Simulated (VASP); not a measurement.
# RbLuSe2 (R-3m) in VASP: relaxation of the atoms with PBEsol

Aim: the relaxation of the atoms of RbLuSe2 with PBEsol.

Everything below comes from runs of VASP 6.6.1. Logs are shortened: lines on timing, memory, paths and dates and some standing lists are left out, and cuts for length are marked.

**1. The cell of the first run**

It takes space group R-3m (No. 166, trigonal). Conventional cell: a = 4.113 Å, b = 4.113 Å, c = 23.652 Å, α = 90.00°, β = 90.00°, γ = 120.00°. Within 4.4 Å of Rb (site symmetry -3m) lie 6 Se at 3.38 Å and 6 Rb at 4.11 Å. Lu (site symmetry -3m) has 6 Se at 2.83 Å within 3.7 Å. Se (site symmetry 3m) has 3 Lu at 2.83 Å and 3 Rb at 3.38 Å within 3.7 Å.

**2. Relaxation of the atoms, PBEsol**

The input, INCAR:

```
PREC = Accurate
ENCUT = 520
EDIFF = 1E-7
ISMEAR = 0
SIGMA = 0.01
LREAL = False
LASPH = True
NELM = 60
ALGO = Normal
ISIF = 2
LWAVE = False
LCHARG = False
GGA = PS
IBRION = 2
NSW = 50
EDIFFG = -0.002
```

The input, KPOINTS:

```
Automatic mesh
0
Gamma
  6 6 6
```

The input, POSCAR:

```
RbLuSe2
1.0
    2.0562993158      1.1872049635      7.8838594695
   -2.0562993158      1.1872049635      7.8838594695
    0.0000000000     -2.3744099270      7.8838594695
Rb Lu Se
1 1 2
Direct
    0.0000000000      0.0000000000      0.0000000000
    0.5000000000      0.5000000000      0.5000000000
    0.2314315179      0.2314315179      0.2314315179
    0.7685684821      0.7685684821      0.7685684821
```

Potentials or basis: VASP PAW PBE potentials, release 64 (Rb_sv, Lu, Se).

On the command line:

```console
$ cat potpaw_PBE.64/Rb_sv/POTCAR potpaw_PBE.64/Lu/POTCAR potpaw_PBE.64/Se/POTCAR > POTCAR
$ mpirun -np 1 vasp_std > vasp.out
```

OUTCAR:

```text
PREC = Accurate
   ENCUT = 520
   EDIFF = 1E-7
   ISMEAR = 0
   LREAL = False
   LASPH = True
   NELM = 60
   ISIF = 2
   GGA = PS
   IBRION = 2
   NSW = 50
   EDIFFG = -0.002

 ion  position               nearest neighbor table
   1  0.000  0.000  0.000-   4 3.38   3 3.38   4 3.38   4 3.38   3 3.38   3 3.38   2 4.60   2 4.60
                             2 4.60   2 4.60   2 4.60   2 4.60
   2  0.500  0.500  0.500-   3 2.83   4 2.83   3 2.83   3 2.83   4 2.83   4 2.83   1 4.60   1 4.60
                             1 4.60   1 4.60   1 4.60   1 4.60
   3  0.231  0.231  0.231-   2 2.83   2 2.83   2 2.83   1 3.38   1 3.38   1 3.38
   4  0.769  0.769  0.769-   2 2.83   2 2.83   2 2.83   1 3.38   1 3.38   1 3.38

  LATTYP: Found a trigonal (rhomboedric) cell.
 ALAT       =     8.2336542699
 COS(alpha) =     0.8752566498

  Lattice vectors:

 A1 = (   2.0562993158,   1.1872049635,   7.8838594695)
 A2 = (  -2.0562993158,   1.1872049635,   7.8838594695)
 A3 = (   0.0000000000,  -2.3744099270,   7.8838594695)

Analysis of symmetry for initial positions (statically):
=====================================================================
 Subroutine PRICEL returns:
 Original cell was already a primitive cell.

 Routine SETGRP: Setting up the symmetry group for a
 trigonal (rhombohedral) supercell.

 Subroutine GETGRP returns: Found 12 space group operations
 (whereof 12 operations were pure point group operations)
 out of a pool of 12 trial point group operations.

The static configuration has the point symmetry D_3d.

Analysis of symmetry for dynamics (positions and initial velocities):
=====================================================================
 Subroutine PRICEL returns:
 Original cell was already a primitive cell.

 Routine SETGRP: Setting up the symmetry group for a
 trigonal (rhombohedral) supercell.

 Subroutine GETGRP returns: Found 12 space group operations
 (whereof 12 operations were pure point group operations)
 out of a pool of 12 trial point group operations.

The dynamic configuration has the point symmetry D_3d.

 Subroutine INISYM returns: Found 12 space group operations
 (whereof 12 operations are pure point group operations),
 and found     1 'primitive' translations

----------------------------------------------------------------------------------------

                                     Primitive cell

  volume of cell :     115.4788

  direct lattice vectors                    reciprocal lattice vectors
     2.056299316  1.187204963  7.883859469     0.243155263  0.140385756  0.042280476
    -2.056299316  1.187204963  7.883859469    -0.243155263  0.140385756  0.042280476
     0.000000000 -2.374409927  7.883859469     0.000000000 -0.280771513  0.042280476

  length of vectors
     8.233654270  8.233654270  8.233654270     0.283937107  0.283937107  0.283937107

  position of ions in fractional coordinates (direct lattice)
     0.000000000  0.000000000  0.000000000
     0.500000000  0.500000000  0.500000000
     0.231431518  0.231431518  0.231431518
     0.768568482  0.768568482  0.768568482

  ion indices of the primitive-cell ions
   primitive index   ion index
                 1           1
                 2           2
                 3           3
                 4           4

----------------------------------------------------------------------------------------

 KPOINTS: Automatic mesh

Automatic generation of k-mesh.
 Grid dimensions read from file:
 generate k-points for:    6    6    6

 Generating k-lattice:

  Cartesian coordinates                     Fractional coordinates (reciprocal lattice)
     0.040525877  0.023397626  0.007046746     0.166666667 -0.000000000  0.000000000
    -0.040525877  0.023397626  0.007046746    -0.000000000  0.166666667  0.000000000
     0.000000000 -0.046795252  0.007046746     0.000000000  0.000000000  0.166666667

  Length of vectors
     0.047322851  0.047322851  0.047322851

  Shift w.r.t. Gamma in fractional coordinates (k-lattice)
     0.000000000  0.000000000  0.000000000

 Subroutine IBZKPT returns following result:
 ===========================================

 Found     32 irreducible k-points:

 Following reciprocal coordinates:
            Coordinates               Weight
  0.000000  0.000000  0.000000      1.000000
  0.166667  0.000000 -0.000000      6.000000
  0.333333  0.000000 -0.000000      6.000000
  0.500000  0.000000  0.000000      3.000000
  0.166667  0.166667 -0.000000      6.000000
  0.333333  0.166667  0.000000     12.000000
[... 16 lines left out ...]
  0.500000  0.500000  0.166667      6.000000
 -0.333333  0.500000  0.166667     12.000000
 [... further k-points ...]
   k-points           NKPTS =     32   k-points in BZ     NKDIM =     32   number of bands    NBANDS=     27
   number of dos      NEDOS =    301   number of ions     NIONS =      4
   total plane-waves  NPLWV = 262144
   dimension x,y,z NGX =    64 NGY =   64 NGZ =   64
   dimension x,y,z NGXF=   128 NGYF=  128 NGZF=  128
   ions per type =               1   1   2
   NGX,Y,Z   is equivalent  to a cutoff of  12.92, 12.92, 12.92 a.u.
   NGXF,Y,Z  is equivalent  to a cutoff of  25.84, 25.84, 25.84 a.u.
 SYSTEM =  unknown system
   PREC   = accura    normal or accurate (medium, high low for compatibility)
   ISTART =      0    job   : 0-new  1-cont  2-samecut
   ICHARG =      2    charge: 1-file 2-atom 10-const
   ISPIN  =      1    spin polarized calculation?
   LNONCOLLINEAR =      F non collinear calculations
   LSORBIT =      F    spin-orbit coupling
   LASPH  =      T    aspherical Exc in radial PAW
   ENCUT  =  520.0 eV  38.22 Ry    6.18 a.u.  15.31 15.31 15.31*2*pi/ulx,y,z
   NELM   =     60;   NELMIN=  2; NELMDL= -5     # of ELM steps
   EDIFF  = 0.1E-06   stopping-criterion for ELM
   LREAL  =      F    real-space projection
   EDIFFG = -.2E-02   stopping-criterion for IOM
   NSW    =     50    number of steps for IOM
   IBRION =      2    ionic relax: 0-MD 1-quasi-New 2-CG
   NFREE  =      1    steps in history (QN), initial steepest desc. (CG)
   ISIF   =      2    stress and relaxation
   ISYM   =      2    0-nonsym 1-usesym 2-fastsym
   POTIM  = 0.5000    time-step for ionic-motion
   TEBEG  =    0.0;   TEEND  =   0.0 temperature during run
   PSTRESS=    0.0 pullay stress
   NELECT =      46.0000    total number of electrons
   NUPDOWN=      -1.0000    fix difference up-down
   EMIN   =  10.00;   EMAX   =-10.00  energy-range for DOS
   EFERMI =   0.00;   METHOD = LEGACY
   ISMEAR =     0;   SIGMA  =   0.01  broadening in eV -4-tet -1-fermi 0-gaus
   EFERMI_NEDOS =   21; number of points for ismear=-14 and -15
   IALGO  =     38    algorithm
   IMIX   =      4    mixing-type and parameters
     AMIX     =   0.40;   BMIX     =  1.00
     AMIX_MAG =   1.60;   BMIX_MAG =  1.00
  volume/ion in A,a.u.               =      28.87       194.82
  Fermi-wavevector in a.u.,A,eV,Ry     =   1.204555  2.276279 19.741419  1.450953
  Thomas-Fermi vector in A             =   2.340277
   LORBIT       =      0    0 simple, 1 ext, 2 COOP (PROOUT), +10 PAW based schemes
   GGA     = PS    functional components
   LHFCALC =     F    Hartree Fock is set to
   AEXX    =    0.0000 exact exchange contribution
   IVDW    =     0    specifies the selected vdW correction
   LEPSILON=     F    determine dielectric tensor
   LRPA    =     F    only Hartree local field effects (RPA)
 conjugate gradient relaxation of ions
 non-spin polarized calculation
 Gauss-broadening in eV      SIGMA  =   0.01
  energy-cutoff  :      520.00
  volume of cell :      115.48
 maximum number of plane-waves:      3143
 NGX is ok and might be reduce to    64
   NGX = 31   NGY = 31   NGZ = 31

--------------------------------------- Ionic step        1  -------------------------------------------

 number of electron      45.9999997 magnetization

 Free energy of the ion-electron system (eV)
  ---------------------------------------------------
  ext. energy  EPLUGINS =         0.00000000
  ---------------------------------------------------
  free energy    TOTEN  =       -20.40366577 eV

  energy without entropy =      -20.40366577  energy(sigma->0) =      -20.40366577

------------------------ aborting loop because EDIFF is reached ----------------------------------------

  FORCE on cell =-STRESS in cart. coord.  units (eV):
  Direction    XX          YY          ZZ          XY          YZ          ZX
  --------------------------------------------------------------------------------------
  -------------------------------------------------------------------------------------
  Total       -0.3603536     -0.3603536     -0.4034294      0.0000000     -0.0000000      0.0000000
  in kB       -4.9996236     -4.9996236     -5.5972663      0.0000000     -0.0000000      0.0000000
  external PRESSURE =      -5.1988378 kB  Pullay stress =       0.0000000 kB

 VOLUME and BASIS-vectors are now :
 -----------------------------------------------------------------------------
  energy-cutoff  :      520.00
  volume of cell :      115.48
      direct lattice vectors                 reciprocal lattice vectors
     2.056299316  1.187204963  7.883859469     0.243155263  0.140385756  0.042280476
    -2.056299316  1.187204963  7.883859469    -0.243155263  0.140385756  0.042280476
     0.000000000 -2.374409927  7.883859469     0.000000000 -0.280771513  0.042280476
[... 77 lines left out ...]
 POSITION                                       TOTAL-FORCE (eV/Angst)
 -----------------------------------------------------------------------------------
      0.00000      0.00000      0.00000         0.000000      0.000000     -0.000000
      0.00000      0.00000     11.82579         0.000000      0.000000      0.000000
      0.00000      0.00000      5.46531         0.000000     -0.000000      0.013245
      0.00000      0.00000     18.18627         0.000000      0.000000     -0.013245
 -----------------------------------------------------------------------------------
    total drift:                                0.000000      0.000000     -0.000000

  FREE ENERGIE OF THE ION-ELECTRON SYSTEM (eV)
  ---------------------------------------------------
  free  energy   TOTEN  =       -20.4039979521 eV

  energy  without entropy=      -20.4039979521  energy(sigma->0) =      -20.40399795

--------------------------------------- Ionic step        4  -------------------------------------------

 number of electron      45.9999997 magnetization

 Free energy of the ion-electron system (eV)
  ---------------------------------------------------
  ext. energy  EPLUGINS =         0.00000000
  ---------------------------------------------------
  free energy    TOTEN  =       -20.40402108 eV

  energy without entropy =      -20.40402108  energy(sigma->0) =      -20.40402108

 E-fermi :   1.6939     XC(G=0):  -9.2672

 val. band max:        1.5880955510   @ k =   0.0000   0.0000   0.0000
 cond. band min:       3.3739591654   @ k =   0.5000   0.5000   0.0000
 fundamental gap:      1.7858636145
 Fermi energy:         1.6939328039

 k-point     1 :       0.0000    0.0000    0.0000
  band No.  band energies     occupation
      1     -53.9501      2.00000
      2     -24.7444      2.00000
      3     -24.6571      2.00000
      4     -24.5808      2.00000
      5     -24.5808      2.00000
      6     -10.6111      2.00000
[... 19 lines left out ...]
     26       4.7480      0.00000
     27       4.7480      0.00000
[... 667 lines left out ...]
      5     -24.6108      2.00000
      6     -10.0300      2.00000
[... 19 lines left out ...]
     26       6.0892      0.00000
     27       6.7099      0.00000

 [... further k-points ...]
[... 5 lines left out ...]
  --------------------------------------------------------------------------------------
  -------------------------------------------------------------------------------------
  Total       -0.3019413     -0.3019413     -0.3288637      0.0000000      0.0000000      0.0000000
  in kB       -4.1891981     -4.1891981     -4.5627260      0.0000000      0.0000000      0.0000000
  external PRESSURE =      -4.3137074 kB  Pullay stress =       0.0000000 kB

 VOLUME and BASIS-vectors are now :
 -----------------------------------------------------------------------------
  energy-cutoff  :      520.00
  volume of cell :      115.48
      direct lattice vectors                 reciprocal lattice vectors
     2.056299316  1.187204963  7.883859469     0.243155263  0.140385756  0.042280476
    -2.056299316  1.187204963  7.883859469    -0.243155263  0.140385756  0.042280476
     0.000000000 -2.374409927  7.883859469     0.000000000 -0.280771513  0.042280476

 POSITION                                       TOTAL-FORCE (eV/Angst)
 -----------------------------------------------------------------------------------
      0.00000      0.00000      0.00000         0.000000      0.000000     -0.000000
      0.00000      0.00000     11.82579        -0.000000      0.000000     -0.000000
      0.00000      0.00000      5.46698         0.000000     -0.000000      0.000087
      0.00000      0.00000     18.18459         0.000000      0.000000     -0.000087
 -----------------------------------------------------------------------------------
    total drift:                                0.000000      0.000000      0.000000

  FREE ENERGIE OF THE ION-ELECTRON SYSTEM (eV)
  ---------------------------------------------------
  free  energy   TOTEN  =       -20.4040210773 eV

  energy  without entropy=      -20.4040210773  energy(sigma->0) =      -20.40402108

 reached required accuracy - stopping structural energy minimisation
```

Wall time 26 min (1 thread of Oxide Virtual Turin-like, shared host); peak memory 0.67 GiB.

What came out:

- Free energy: -20.4040 eV
- Energy gained by relaxing: 0.1 meV/atom
- Ionic steps: 4
- Pressure after relaxing: -0.4 GPa
- Band gap on the k mesh: 1.79 eV (least direct gap 2.49 eV)

Step by step:
| step | energy change (eV) | largest force (eV/Å) | pressure (GPa) |
| --- | --- | --- | --- |
| 1 | 0.0000 | 0.0534 | -0.52 |
| 2 | -0.0002 | 0.0329 | -0.48 |
| 3 | -0.0003 | 0.0132 | -0.40 |
| 4 | -0.0004 | 0.0001 | -0.43 |

Final structure:
```
Rb Lu Se
1.0
     2.05630    1.18720    7.88386
    -2.05630    1.18720    7.88386
     0.00000   -2.37441    7.88386
Rb Lu Se
1 1 2
Cartesian
  0.0000 0.0000 0.0000
  0.0000 0.0000 11.8258
  0.0000 0.0000 5.4670
  0.0000 0.0000 18.1846
```

Caveat: the PAW data sets were made with another functional, which shifts forces and pressure a little; spin-orbit coupling is left out, which moves the levels of the heavy elements.
